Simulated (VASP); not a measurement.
A run of VASP 6.6.1 is set up as follows.

Contents of INCAR:

```
SYSTEM = Ba8Zn3Bi8
ALGO = Normal
EDIFF = 1E-7
ENCUT = 520
GGA = PE
ISIF = 2
ISMEAR = 0
LASPH = .True.
LCHARG = .False.
LREAL = Auto
LWAVE = .False.
NBANDS = 133
NELM = 60
PREC = Accurate
SIGMA = 0.1
```

Contents of KPOINTS:

```
k-points
0
Gamma
  2 2 2
  0 0 0
```

File POSCAR:

```
Ba8Zn3Bi8
1.0
    0.0000000000      0.0000000000     14.1645600000
    7.1557110000     -3.6365500000      3.5411400000
    7.1557110000      3.6365500000     -3.5411400000
Ba Bi Zn
8 8 3
Direct
    0.1403722521      0.0763010261      0.6441326247
    0.3439295063      0.9551144712      0.3321281243
    0.1129866184      0.6514887226      0.0843916113
    0.3983143247      0.3436138191      0.9077669312
    0.6559521691      0.0462760057      0.6675645896
    0.8595112741      0.9250840142      0.3555733516
    0.6015664014      0.6577755083      0.0919293079
    0.8868972737      0.3498958128      0.9153119352
    0.1417158764      0.8321686248      0.3922667947
    0.3579114892      0.1675594627      0.6018350811
    0.1039180011      0.4066981739      0.8188168028
    0.3805393648      0.6037996395      0.1318086040
    0.6419699244      0.8338262538      0.3978602970
    0.8581683780      0.1692180655      0.6074375317
    0.6193475504      0.3975781497      0.8679005707
    0.8959623572      0.5946900535      0.1808805362
    0.1285304514      0.5013345734      0.4973277538
    0.4999423297      0.5006949286      0.4998551216
    0.8713485007      0.5000491212      0.5023746770
```

Potentials or basis: VASP PAW PBE potentials, release 64 (Ba_sv, Bi_d, Zn).

The run is started by

```bash
$ cat potpaw_PBE.64/Ba_sv/POTCAR potpaw_PBE.64/Bi_d/POTCAR potpaw_PBE.64/Zn/POTCAR > POTCAR
$ mpirun -np 1 vasp_std > vasp.out
```

Problem. What does it give for the band gap on the k mesh?

Solution. None (metal or under the smearing width).

Problem. What does it give for the pressure?

Solution. 1.9 GPa.

Problem. Estimate the largest force.

Solution. 0.045 eV/Å.

Forces in eV/Å, atoms in the order of the input:
```
Ba  -0.023  0.038  0.000
Ba   0.010 -0.017  0.005
Ba  -0.017 -0.024  0.007
Ba   0.035  0.017  0.017
Ba  -0.009  0.017 -0.005
Ba   0.024 -0.038  0.000
Ba  -0.034 -0.018 -0.016
Ba   0.018  0.024 -0.005
Bi   0.005 -0.003  0.005
Bi  -0.011  0.000  0.005
Bi   0.014  0.013 -0.012
Bi  -0.030 -0.019  0.004
Bi   0.016 -0.003 -0.005
Bi  -0.009  0.005 -0.005
Bi   0.028  0.024 -0.005
Bi  -0.019 -0.013  0.007
Zn   0.002 -0.001  0.003
Zn   0.000 -0.001  0.000
Zn  -0.001  0.001 -0.002
```

Caveat: the k mesh is coarse (spacing up to 0.48 Å⁻¹), so the values aren't converged; spin-orbit coupling is left out, which moves the levels of the heavy elements.

Cost: the PBE single point behind this (19 atoms in its input) took 29 min of wall time on one MPI rank of AMD EPYC 9R45 (Zen 5). The host was shared with other jobs.
